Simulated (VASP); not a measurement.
# Mg: Mg into a neighbouring Mg vacancy, part 3 of 4

How hard is this move in Mg: Mg into a neighbouring Mg vacancy? Both ends are relaxed first, then a band of images between them. The start is a computed cell from the Materials Project.

VASP 6.6.1; PBEsol; plane waves and PAW (Mg).

So far. Step 2 (Relax the host): The start already met the threshold, so nothing moved. Step 3 (Relax the start): The run ended after 7 ionic steps, 0.029 eV below its first step, once the forces on the free atoms met EDIFFG = -0.05.

## (4) Relax the end

The end state is relaxed in the same way, so that both ends share their errors.

Input file INCAR:

```
SYSTEM = Mg
PREC = Normal
ENCUT = 280
EDIFF = 1E-05
NELM = 120
ISMEAR = 1
SIGMA = 0.15
LREAL = Auto
ALGO = Fast
GGA = PS
NBANDS = 30
LORBIT = 11
LWAVE = .FALSE.
LCHARG = .FALSE.
NCORE = 3
LASPH = .TRUE.
IBRION = 2
NSW = 60
ISIF = 2
EDIFFG = -0.05
POTIM = 0.4
MAXMIX = 40
ISYM = 0
```

Input file POSCAR:

```
Mg
1.0
    6.3536523312      0.0000000000      0.0000000000
   -3.1768261656      5.5024243256      0.0000000000
    0.0000000000      0.0000000000     10.3188620100
Mg
15
Direct
    0.3336985682      0.6667960141      0.7490187064
    0.8368219206      0.1699058459      0.7506218676
    0.8320874024      0.6693260481      0.7490281098
    0.3341529057      0.1627709750      0.7517724187
   -0.0023326078      0.4954610956      0.4993916006
    0.5006660687      0.0009915315      0.4980963247
    0.4968769369      0.5007254422      0.4990953467
    0.1687883263      0.3360940057      0.2468043233
    0.1696930783      0.8377846329      0.2494233340
    0.6654815013      0.3360675603      0.2504912296
    0.6688593352      0.8320785565      0.2471279425
   -0.0011565309     -0.0016204790      0.0015027313
   -0.0023543573      0.4940722520     -0.0023164630
    0.5040173793      0.0024707837     -0.0012409186
    0.5008064754      0.5016195536      0.0009078605
```

Input file KPOINTS:

```
Automatic mesh
0
Gamma
3 3 2
0 0 0
```

PAW data sets: Mg (PBE family, release 64).

On the command line:

```sh
> mpirun -np 3 vasp_std
```

Output:

```text
[... set-up lines as in an earlier step ...]
 entering main loop
       N       E                     dE             d eps       ncg     rms          rms(c)
DAV:   1     0.115891499470E+02    0.11589E+02   -0.59480E+03   600   0.436E+02
DAV:   2    -0.231583553914E+02   -0.34748E+02   -0.32132E+02   734   0.666E+01
DAV:   3    -0.245592968589E+02   -0.14009E+01   -0.13695E+01   752   0.111E+01
DAV:   4    -0.245724267926E+02   -0.13130E-01   -0.13115E-01   710   0.135E+00
DAV:   5    -0.245725733308E+02   -0.14654E-03   -0.14653E-03   756   0.150E-01    0.274E+00
RMM:   6    -0.244165383882E+02    0.15603E+00   -0.76938E-02   600   0.515E-01    0.171E+00
RMM:   7    -0.243508928736E+02    0.65646E-01   -0.28550E-02   600   0.472E-01    0.728E-01
RMM:   8    -0.243343862498E+02    0.16507E-01   -0.11173E-02   600   0.329E-01    0.793E-02
RMM:   9    -0.243338171327E+02    0.56912E-03   -0.11057E-03   600   0.112E-01    0.253E-02
RMM:  10    -0.243337873776E+02    0.29755E-04   -0.14868E-04   600   0.479E-02    0.104E-02
RMM:  11    -0.243337889666E+02   -0.15890E-05   -0.18627E-05   466   0.167E-02
   1 F= -.24333789E+02 E0= -.24333638E+02  d E =-.243338E+02
 curvature:   0.00 expect dE= 0.000E+00 dE for cont linesearch  0.000E+00
 trial: gam= 0.00000 g(F)=  0.890E-02 g(S)=  0.000E+00 ort = 0.000E+00 (trialstep = 0.100E+01)
 search vector abs. value=  0.890E-02
 bond charge predicted
       N       E                     dE             d eps       ncg     rms          rms(c)
DAV:   1    -0.243421032100E+02   -0.83158E-02   -0.16014E-02   740   0.496E-01    0.272E-02
RMM:   2    -0.243420886975E+02    0.14512E-04   -0.74934E-04   600   0.113E-01    0.122E-02
RMM:   3    -0.243420917089E+02   -0.30114E-05   -0.12577E-04   600   0.477E-02    0.378E-03
RMM:   4    -0.243420942925E+02   -0.25836E-05   -0.19249E-05   423   0.213E-02
   2 F= -.24342094E+02 E0= -.24342475E+02  d E =-.830533E-02
[...]
3 F= -.24359784E+02 E0= -.24361739E+02  d E =-.259950E-01
[...]
4 F= -.24363255E+02 E0= -.24368078E+02  d E =-.294657E-01
[...]
5 F= -.24366974E+02 E0= -.24370667E+02  d E =-.331847E-01
 curvature:  -3.79 expect dE=-0.371E-02 dE for cont linesearch -0.729E-07
 trial: gam= 0.10867 g(F)=  0.980E-03 g(S)=  0.000E+00 ort = 0.131E-04 (trialstep = 0.230E+01)
 search vector abs. value=  0.109E-02
 bond charge predicted
       N       E                     dE             d eps       ncg     rms          rms(c)
DAV:   1    -0.243688493953E+02   -0.18843E-02   -0.95854E-03   660   0.397E-01    0.195E-02
RMM:   2    -0.243688546552E+02   -0.52599E-05   -0.52600E-04   600   0.933E-02    0.150E-02
RMM:   3    -0.243688624390E+02   -0.77838E-05   -0.76477E-05   598   0.378E-02
   6 F= -.24368862E+02 E0= -.24372758E+02  d E =-.188880E-02
 trial-energy change:   -0.001889  1 .order   -0.001865   -0.002255   -0.001475
 step:   6.6378(harm=  6.6378)  dis= 0.01383  next Energy=   -24.370232 (dE=-0.326E-02)
 reached required accuracy - stopping structural energy minimisation
```

The job ended after 21 s (3 MPI ranks of AMD EPYC 9R45, shared host; peak memory 0.33 GiB).

OUTCAR, selected parts (step 4):

```text
 Found     10 irreducible k-points:

   NELECT =      30.0000    total number of electrons

 E-fermi :   2.3543

 k-point     1 :       0.0000    0.0000    0.0000
  band No.  band energies     occupation
    ...
     18       1.9385      2.00063
     19       2.0204      2.00720
     20       2.0244      2.00797
     21       2.0362      2.01062
     22       2.0374      2.01093
     23       3.2292     -0.00000
     24       5.1521     -0.00000
     25       5.1562     -0.00000
     26       5.3166     -0.00000
     27       5.6439      0.00000
    ...

 k-point     2 :       0.3333    0.0000    0.0000
  band No.  band energies     occupation
    ...
     10       0.5727      2.00000
     11       0.8880      2.00000
     12       0.9734      2.00000
     13       1.3841      2.00000
     14       1.9041      2.00019
     15       2.4492      0.13183
     16       2.4925     -0.02975
     17       2.8873     -0.00001
     18       3.2353     -0.00000
     19       3.6360     -0.00000
    ...

  Total       -3.2790670     -3.3480404      2.5779930     -0.0068783     -0.0054106      0.0139991
  in kB      -14.5630235    -14.8693486     11.4494068     -0.0305479     -0.0240295      0.0621729
  external PRESSURE =      -5.9943218 kB  Pullay stress =       0.0000000 kB

 POSITION                                       TOTAL-FORCE (eV/Angst)
 -----------------------------------------------------------------------------------
      0.00187      3.66901      7.69090        -0.005159      0.000818     -0.011402
      4.79973      0.90414      7.70905        -0.024566      0.004902     -0.013960
      3.17284      3.70404      7.70663         0.017338     -0.025069     -0.023326
      1.56879      0.90219      7.72151         0.014585      0.009184     -0.037627
      4.76217      2.74424      5.14895         0.000611      0.017367      0.006680
     -0.00044      5.50082      5.15336        -0.004668      0.001286      0.003286
      1.57975      2.74641      5.15104         0.012975     -0.002904     -0.003146
     -0.00668      1.81419      2.58699         0.029704      0.008023      0.023663
     -1.60932      4.60643      2.59522         0.002721     -0.001150      0.028762
      3.18033      1.84161      2.61351        -0.022785     -0.002852      0.011419
      1.61906      4.61287      2.59539        -0.007956     -0.028917      0.027295
     -3.16611      5.49679     10.31562        -0.026484      0.017372     -0.006454
     -1.58708      2.75401     10.30988         0.000264     -0.013507     -0.006789
      0.00368      5.50005     10.31644         0.010907      0.008934     -0.010192
      1.58992      2.75002     10.30866         0.002513      0.006513      0.011791
 -----------------------------------------------------------------------------------
    total drift:                                0.004759      0.004553     -0.020468

  FREE ENERGIE OF THE ION-ELECTRON SYSTEM (eV)
  ---------------------------------------------------
  free  energy   TOTEN  =       -24.3688624390 eV

  energy  without entropy=      -24.3805489737  energy(sigma->0) =      -24.37275795

 total charge
# of ion       s       p       d       tot
------------------------------------------
    1        0.205   0.132   0.012   0.349
    2        0.212   0.122   0.011   0.345
    3        0.212   0.122   0.011   0.345
    4        0.212   0.122   0.011   0.345
    5        0.214   0.122   0.009   0.344
    6        0.214   0.121   0.009   0.344
    7        0.214   0.121   0.009   0.344
    8        0.212   0.123   0.011   0.346
    9        0.212   0.122   0.011   0.345
   10        0.205   0.132   0.012   0.349
   11        0.212   0.122   0.011   0.345
   12        0.202   0.133   0.012   0.348
   13        0.209   0.129   0.011   0.350
   14        0.209   0.130   0.011   0.350
   15        0.209   0.130   0.011   0.350
--------------------------------------------------
tot          3.152   1.883   0.164   5.200

[... 6 parts as in an earlier step ...]

[... 6 further parts left out ...]
```

CONTCAR:

```
Mg
   1.00000000000000
     6.3536523312000002    0.0000000000000000    0.0000000000000000
    -3.1768261656000001    5.5024243255999998    0.0000000000000000
     0.0000000000000000    0.0000000000000000   10.3188620100000001
  Mg
    15
Direct
     0.3336938760430610    0.6667992436489785    0.7453242783802498
     0.8375861999259673    0.1643161307737699    0.7470834994500443
     0.8359546059689164    0.6731651819737549    0.7468484488593579
     0.3288929409930104    0.1639622329010466    0.7482912908141905
     0.9988839612578332    0.4987326013570740    0.4989845766260235
     0.4997840543089763    0.9997077231595509    0.4994118976608807
     0.4981992934107397    0.4991265161735740    0.4991870665093153
     0.1638031174903171    0.3297078733102529    0.2507054311084333
     0.1652914650924311    0.8371639882488399    0.2515022210299216
     0.6678975693566103    0.3346908417388411    0.2532747662673813
     0.6739900335311435    0.8383344289648297    0.2515191386560279
     0.0011737222281615    0.9989755150348124    0.9996853989674001
     0.0004638585631064    0.5005087800932604    0.9991298833998455
     0.5003634594577151    0.9995693960269788    0.9997651513698258
     0.5001282446720162    0.4997833646944261    0.9990113650011122
```

The steps of the relaxation:

| step | energy less that of the first step (eV) | largest force (eV/Å) |
| --- | --- | --- |
| 1 | 0.0000 | 0.1949 |
| 2 | -0.0083 | 0.1676 |
| 3 | -0.0260 | 0.0931 |
| 4 | -0.0295 | 0.1033 |
| 5 | -0.0332 | 0.0622 |
| 6 | -0.0351 | 0.0414 |

The atoms that moved most (Å):

| atom | dx | dy | dz | length |
| --- | --- | --- | --- | --- |
| Mg11 | 0.013 | 0.034 | 0.045 | 0.058 |
| Mg8 | -0.011 | -0.035 | 0.040 | 0.055 |
| Mg2 | 0.023 | -0.031 | -0.037 | 0.053 |
| Mg4 | -0.037 | 0.007 | -0.036 | 0.052 |
| Mg13 | -0.003 | 0.035 | 0.015 | 0.039 |
| Mg1 | 0.000 | 0.000 | -0.038 | 0.038 |
| Mg10 | 0.020 | -0.008 | 0.029 | 0.036 |
| Mg9 | -0.026 | -0.003 | 0.021 | 0.034 |

The relaxed structure:

```xyz
15
Lattice="6.3537 0.0000 0.0000 -3.1768 5.5024 0.0000 0.0000 0.0000 10.3189" Properties=species:S:1:pos:R:3 pbc="T T T"
Mg    0.0019    3.6690    7.6909
Mg    4.7997    0.9041    7.7091
Mg    3.1728    3.7040    7.7066
Mg    1.5688    0.9022    7.7215
Mg   -1.5915    2.7442    5.1490
Mg    3.1764   -0.0016    5.1534
Mg    1.5797    2.7464    5.1510
Mg   -0.0067    1.8142    2.5870
Mg   -1.6093    4.6064    2.5952
Mg    3.1803    1.8416    2.6135
Mg    1.6191    4.6129    2.5954
Mg    0.0107   -0.0056   -0.0032
Mg   -1.5871    2.7540   -0.0090
Mg    3.1805   -0.0024   -0.0024
Mg    1.5899    2.7500   -0.0102
```

Numbers from this step:

```
electronic cycles       : 33
free energy (TOTEN)     : -24.37 eV
energy at zero smearing : -24.37 eV
Fermi energy            : 2.354 eV
```

The run ended after 6 ionic steps, 0.035 eV below its first step, once the forces on the free atoms met EDIFFG = -0.05.

(Part 3 of 4 ends here.)

[Lines on the potential files, build, host, timing and source positions are cut from VASP's logs without a mark.]

[Logs are printed without paths, hosts, clocks, repeated set-up lines and the standing remarks that a program may print on its own settings, such as how far it seeks lower states.]

[Hosts, paths, dates, database ids (printed as entryN), source tags and the programs' standing remarks are cut or masked in the printed files.]

[Runs that stopped without an error message from VASP are left out.]
